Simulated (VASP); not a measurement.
# LuTl3 (Pm-3m) in VASP: further runs, part 3 of 3

VASP 6.6.1. The steps go on from the part before.

## 5. Electric field gradients, PBEsol (25.69 Å³/atom)

This run uses another cell than the first one, of 25.69 Å³/atom.

File INCAR:

```
  PREC = Accurate
  ENCUT = 520
  EDIFF = 1E-8
  ISMEAR = -1
  SIGMA = 0.08
  LREAL = F
  LASPH = T
  NELM = 100
  ALGO = Normal
  ISIF = 2
  LWAVE = F
  LCHARG = F
  GGA = PS
  LEFG = T
  NBANDS = 40
```

File KPOINTS:

```
Automatic mesh
0
Gamma
  7 7 7
```

File POSCAR:

```
LuTl3
1.0
    4.6838154676      0.0000000000      0.0000000000
    0.0000000000      4.6838154676      0.0000000000
    0.0000000000      0.0000000000      4.6838154676
Lu Tl
1 3
Direct
    0.0000000000      0.0000000000      0.0000000000
    0.0000000000      0.5000000000      0.5000000000
    0.5000000000      0.0000000000      0.5000000000
    0.5000000000      0.5000000000      0.0000000000
```

Potentials or basis: VASP PAW PBE potentials, release 64 (Lu, Tl_d).

Launch:

```console
cat potpaw_PBE.64/Lu/POTCAR potpaw_PBE.64/Tl_d/POTCAR > POTCAR
mpirun -np 1 vasp_std > vasp.out
```

OUTCAR:

```text
PREC = Accurate
   ENCUT = 520
   EDIFF = 1E-8
   ISMEAR = -1
   LREAL = F
   LASPH = T
   NELM = 100
   ISIF = 2
   GGA = PS

 ion  position               nearest neighbor table
   1  0.000  0.000  0.000-   2 3.31   3 3.31   4 3.31   2 3.31   3 3.31   2 3.31   4 3.31   2 3.31
                             3 3.31   4 3.31   3 3.31   4 3.31
   2  0.000  0.500  0.500-   1 3.31   3 3.31   4 3.31   1 3.31   4 3.31   1 3.31   3 3.31   1 3.31
                             3 3.31   4 3.31   4 3.31   3 3.31
   3  0.500  0.000  0.500-   1 3.31   2 3.31   4 3.31   1 3.31   4 3.31   2 3.31   4 3.31   4 3.31
                             1 3.31   2 3.31   1 3.31   2 3.31
   4  0.500  0.500  0.000-   1 3.31   2 3.31   3 3.31   2 3.31   3 3.31   1 3.31   3 3.31   3 3.31
                             1 3.31   2 3.31   2 3.31   1 3.31

  LATTYP: Found a simple cubic cell.
 ALAT       =     4.6838154676

  Lattice vectors:

 A1 = (   4.6838154676,   0.0000000000,   0.0000000000)
 A2 = (   0.0000000000,   4.6838154676,   0.0000000000)
 A3 = (   0.0000000000,   0.0000000000,   4.6838154676)

Analysis of symmetry for initial positions (statically):
=====================================================================
 Subroutine PRICEL returns:
 Original cell was already a primitive cell.

 Routine SETGRP: Setting up the symmetry group for a
 simple cubic supercell.

 Subroutine GETGRP returns: Found 48 space group operations
 (whereof 48 operations were pure point group operations)
 out of a pool of 48 trial point group operations.

The static configuration has the point symmetry O_h .

Analysis of symmetry for dynamics (positions and initial velocities):
=====================================================================
 Subroutine PRICEL returns:
 Original cell was already a primitive cell.

 Routine SETGRP: Setting up the symmetry group for a
 simple cubic supercell.

 Subroutine GETGRP returns: Found 48 space group operations
 (whereof 48 operations were pure point group operations)
 out of a pool of 48 trial point group operations.

The dynamic configuration has the point symmetry O_h .

 Subroutine INISYM returns: Found 48 space group operations
 (whereof 48 operations are pure point group operations),
 and found     1 'primitive' translations

----------------------------------------------------------------------------------------

                                     Primitive cell

  volume of cell :     102.7541

  direct lattice vectors                    reciprocal lattice vectors
     4.683815468  0.000000000  0.000000000     0.213501152  0.000000000  0.000000000
     0.000000000  4.683815468  0.000000000     0.000000000  0.213501152  0.000000000
     0.000000000  0.000000000  4.683815468     0.000000000  0.000000000  0.213501152

  length of vectors
[... 91 lines left out ...]
   PSTRESS=    0.0 pullay stress
   NELECT =      64.0000    total number of electrons
   NUPDOWN=      -1.0000    fix difference up-down
   EMIN   =  10.00;   EMAX   =-10.00  energy-range for DOS
   EFERMI =   0.00;   METHOD = LEGACY
   ISMEAR =    -1;   SIGMA  =   0.08  broadening in eV -4-tet -1-fermi 0-gaus
   EFERMI_NEDOS =   21; number of points for ismear=-14 and -15
   IALGO  =     38    algorithm
   IMIX   =      4    mixing-type and parameters
     AMIX     =   0.40;   BMIX     =  1.00
     AMIX_MAG =   1.60;   BMIX_MAG =  1.00
  volume/ion in A,a.u.               =      25.69       173.35
  Fermi-wavevector in a.u.,A,eV,Ry     =   1.398090  2.642006 26.594694  1.954655
  Thomas-Fermi vector in A             =   2.521282
   LORBIT       =      0    0 simple, 1 ext, 2 COOP (PROOUT), +10 PAW based schemes
   GGA     = PS    functional components
   LHFCALC =     F    Hartree Fock is set to
   AEXX    =    0.0000 exact exchange contribution
   IVDW    =     0    specifies the selected vdW correction
   LEPSILON=     F    determine dielectric tensor
   LRPA    =     F    only Hartree local field effects (RPA)
 non-spin polarized calculation
  energy-cutoff  :      520.00
  volume of cell :      102.75
 maximum number of plane-waves:      2781
 NGX is ok and might be reduce to    36
   NGX = 17   NGY = 17   NGZ = 17

 number of electron      63.9999972 magnetization

 Free energy of the ion-electron system (eV)
  ---------------------------------------------------
  ext. energy  EPLUGINS =         0.00000000
  ---------------------------------------------------
  free energy    TOTEN  =       -13.63187795 eV

  energy without entropy =      -13.59059843  energy(sigma->0) =      -13.61123819

 E-fermi :   6.4839     XC(G=0): -11.0535

 val. band max:        6.4726166759   @ k =   0.4286   0.4286   0.0000
 cond. band min:       6.5062764679   @ k =   0.1429   0.1429   0.1429
 fundamental gap:      0.0336597919
 Fermi energy:         6.4839191187

 k-point     1 :       0.0000    0.0000    0.0000
  band No.  band energies     occupation
      1     -50.4919      2.00000
      2     -21.1342      2.00000
      3     -21.1342      2.00000
      4     -21.1342      2.00000
      5      -5.5778      2.00000
      6      -5.5270      2.00000
[... 849 lines left out ...]
     39      10.5365      0.00000
     40      14.7124      0.00000

------------------------ aborting loop because EDIFF is reached ----------------------------------------

  FORCE on cell =-STRESS in cart. coord.  units (eV):
  Direction    XX          YY          ZZ          XY          YZ          ZX
  --------------------------------------------------------------------------------------
  -------------------------------------------------------------------------------------
  Total       -0.8694002     -0.8694002     -0.8694002      0.0000000      0.0000000      0.0000000
  in kB      -13.5559815    -13.5559815    -13.5559815      0.0000000      0.0000000      0.0000000
  external PRESSURE =     -13.5559815 kB  Pullay stress =       0.0000000 kB

 VOLUME and BASIS-vectors are now :
 -----------------------------------------------------------------------------
  energy-cutoff  :      520.00
  volume of cell :      102.75
      direct lattice vectors                 reciprocal lattice vectors
     4.683815468  0.000000000  0.000000000     0.213501152  0.000000000  0.000000000
     0.000000000  4.683815468  0.000000000     0.000000000  0.213501152  0.000000000
     0.000000000  0.000000000  4.683815468     0.000000000  0.000000000  0.213501152

 POSITION                                       TOTAL-FORCE (eV/Angst)
 -----------------------------------------------------------------------------------
      0.00000      0.00000      0.00000         0.000000      0.000000      0.000000
      0.00000      2.34191      2.34191         0.000000      0.000000      0.000000
      2.34191      0.00000      2.34191         0.000000      0.000000      0.000000
      2.34191      2.34191      0.00000         0.000000      0.000000      0.000000
 -----------------------------------------------------------------------------------
    total drift:                                0.000000      0.000000      0.000000

  FREE ENERGIE OF THE ION-ELECTRON SYSTEM (eV)
  ---------------------------------------------------
  free  energy   TOTEN  =       -13.6318779495 eV

  energy  without entropy=      -13.5905984253  energy(sigma->0) =      -13.61123819

 Electric field gradients (V/A^2)
---------------------------------------------------------------------
 ion       V_xx      V_yy      V_zz      V_xy      V_xz      V_yz
---------------------------------------------------------------------
   1       0.000     0.000    -0.000    -0.000    -0.000    -0.000
   2     250.515  -125.258  -125.258    -0.000    -0.000     0.000
   3    -125.258   250.515  -125.258    -0.000     0.000    -0.000
   4    -125.258  -125.258   250.515     0.000    -0.000    -0.000
---------------------------------------------------------------------

 Electric field gradients after diagonalization (V/A^2)
 (convention: |V_zz| > |V_xx| > |V_yy|)
----------------------------------------------------------------------
 ion       V_xx      V_yy      V_zz     asymmetry (V_yy - V_xx)/ V_zz
----------------------------------------------------------------------
   1      -0.000     0.000     0.000       0.573
   2    -125.258  -125.258   250.515       0.000
   3    -125.258  -125.258   250.515       0.000
   4    -125.258  -125.258   250.515       0.000
----------------------------------------------------------------------

           NMR quadrupolar parameters

 Cq : quadrupolar parameter    Cq=e*Q*V_zz/h
 eta: asymmetry parameters     (V_yy - V_xx)/ V_zz
 Q  : nuclear electric quadrupole moment in mb (millibarn)
----------------------------------------------------------------------
 ion       Cq(MHz)       eta       Q (mb)
----------------------------------------------------------------------
   1       0.000       0.573       1.000
   2       0.606       0.000       1.000
   3       0.606       0.000       1.000
   4       0.606       0.000       1.000
----------------------------------------------------------------------
```

OSZICAR:

```text
N       E                     dE             d eps       ncg     rms          rms(c)
DAV:   1     0.437832833337E+03    0.43783E+03   -0.29942E+04  2360   0.438E+03
DAV:   2     0.203634960687E+02   -0.41747E+03   -0.39877E+03  1968   0.650E+02
DAV:   3    -0.121219234060E+02   -0.32485E+02   -0.31575E+02  1800   0.113E+02
DAV:   4    -0.139324857343E+02   -0.18106E+01   -0.17950E+01  2264   0.236E+01
DAV:   5    -0.139992050820E+02   -0.66719E-01   -0.66682E-01  2096   0.381E+00    0.743E+00
DAV:   6    -0.137058255466E+02    0.29338E+00   -0.62230E-01  2184   0.858E+00    0.456E+00
DAV:   7    -0.136361663027E+02    0.69659E-01   -0.25066E-01  2176   0.361E+00    0.154E+00
DAV:   8    -0.136317442901E+02    0.44220E-02   -0.25649E-02  2352   0.143E+00    0.196E-01
DAV:   9    -0.136318341066E+02   -0.89816E-04   -0.10193E-03  2152   0.227E-01    0.115E-01
DAV:  10    -0.136318812342E+02   -0.47128E-04   -0.15214E-04  2296   0.962E-02    0.145E-02
DAV:  11    -0.136318770483E+02    0.41859E-05   -0.24957E-05  2192   0.559E-02    0.944E-03
DAV:  12    -0.136318780538E+02   -0.10055E-05   -0.30613E-06  2280   0.186E-02    0.159E-03
DAV:  13    -0.136318780214E+02    0.32458E-07   -0.28510E-07  2376   0.406E-03    0.807E-04
DAV:  14    -0.136318779871E+02    0.34253E-07   -0.70327E-08  1968   0.269E-03    0.333E-04
DAV:  15    -0.136318779456E+02    0.41502E-07   -0.42788E-09   976   0.666E-04    0.126E-04
DAV:  16    -0.136318779495E+02   -0.38362E-08   -0.15328E-09   904   0.521E-04
   1 F= -.13631878E+02 E0= -.13611238E+02  d E =-.412795E-01
```

Wall time 42 s (1 thread of Intel Xeon 6975P-C (Granite Rapids), shared host); peak memory 0.25 GiB.

Results:

```yaml
Free_energy: -13.6319 eV
Pressure: -1.4 GPa
Band_gap_on_the_k_mesh: zero (bands 32 and 33 overlap by 2.49 eV)
Largest_electric_field_gradient_by_atom: Lu -0.0; Tl +250.5 V/Å²
```

Levels at points of the mesh, in eV from the Fermi level:
| k point | band 28 | band 29 | band 30 | band 31 | band 32 | band 33 | band 34 | band 35 | band 36 | band 37 |
| --- | --- | --- | --- | --- | --- | --- | --- | --- | --- | --- |
| (0.00, 0.00, 0.00) | -3.88 | -3.88 | -1.54 | -1.54 | -1.54 | 2.29 | 2.44 | 2.44 | 2.44 | 2.91 |

Electric field gradients, principal values (V/Å²):
| atom | least | middle | greatest (by size) |
| --- | --- | --- | --- |
| 1 Lu | 0.000 | 0.000 | 0.000 |
| 2 Tl | -125.258 | -125.258 | 250.515 |
| 3 Tl | -125.258 | -125.258 | 250.515 |
| 4 Tl | -125.258 | -125.258 | 250.515 |

Caveat: without QUAD_EFG the Cq values of the log hold for a quadrupole moment of 1 mb, not for the nuclei; the PAW data sets were made with another functional, which shifts forces and pressure a little; spin-orbit coupling is left out, which moves the levels of the heavy elements.

## 6. Summary

```tsv
cell	gap on the mesh (eV)	pressure (GPa)
a = 4.590 Å, 4 atoms	none	2.2
a = 4.637 Å, 4 atoms	none	0.2
a = 4.684 Å, 4 atoms	none	-1.4
```

Alike in all rows: task electric field gradients; level PBEsol; potentials or basis VASP PAW PBE potentials, release 64 (Lu, Tl_d); no spin polarisation; k mesh 7 × 7 × 7; cutoff (eV) 520; smearing fermi-dirac 0.08 eV.

Caveats: the PAW data sets were made with another functional, which shifts forces and pressure a little; spin-orbit coupling is left out, which moves the levels of the heavy elements.

Absolute energies hang on the potentials; compare differences alone.
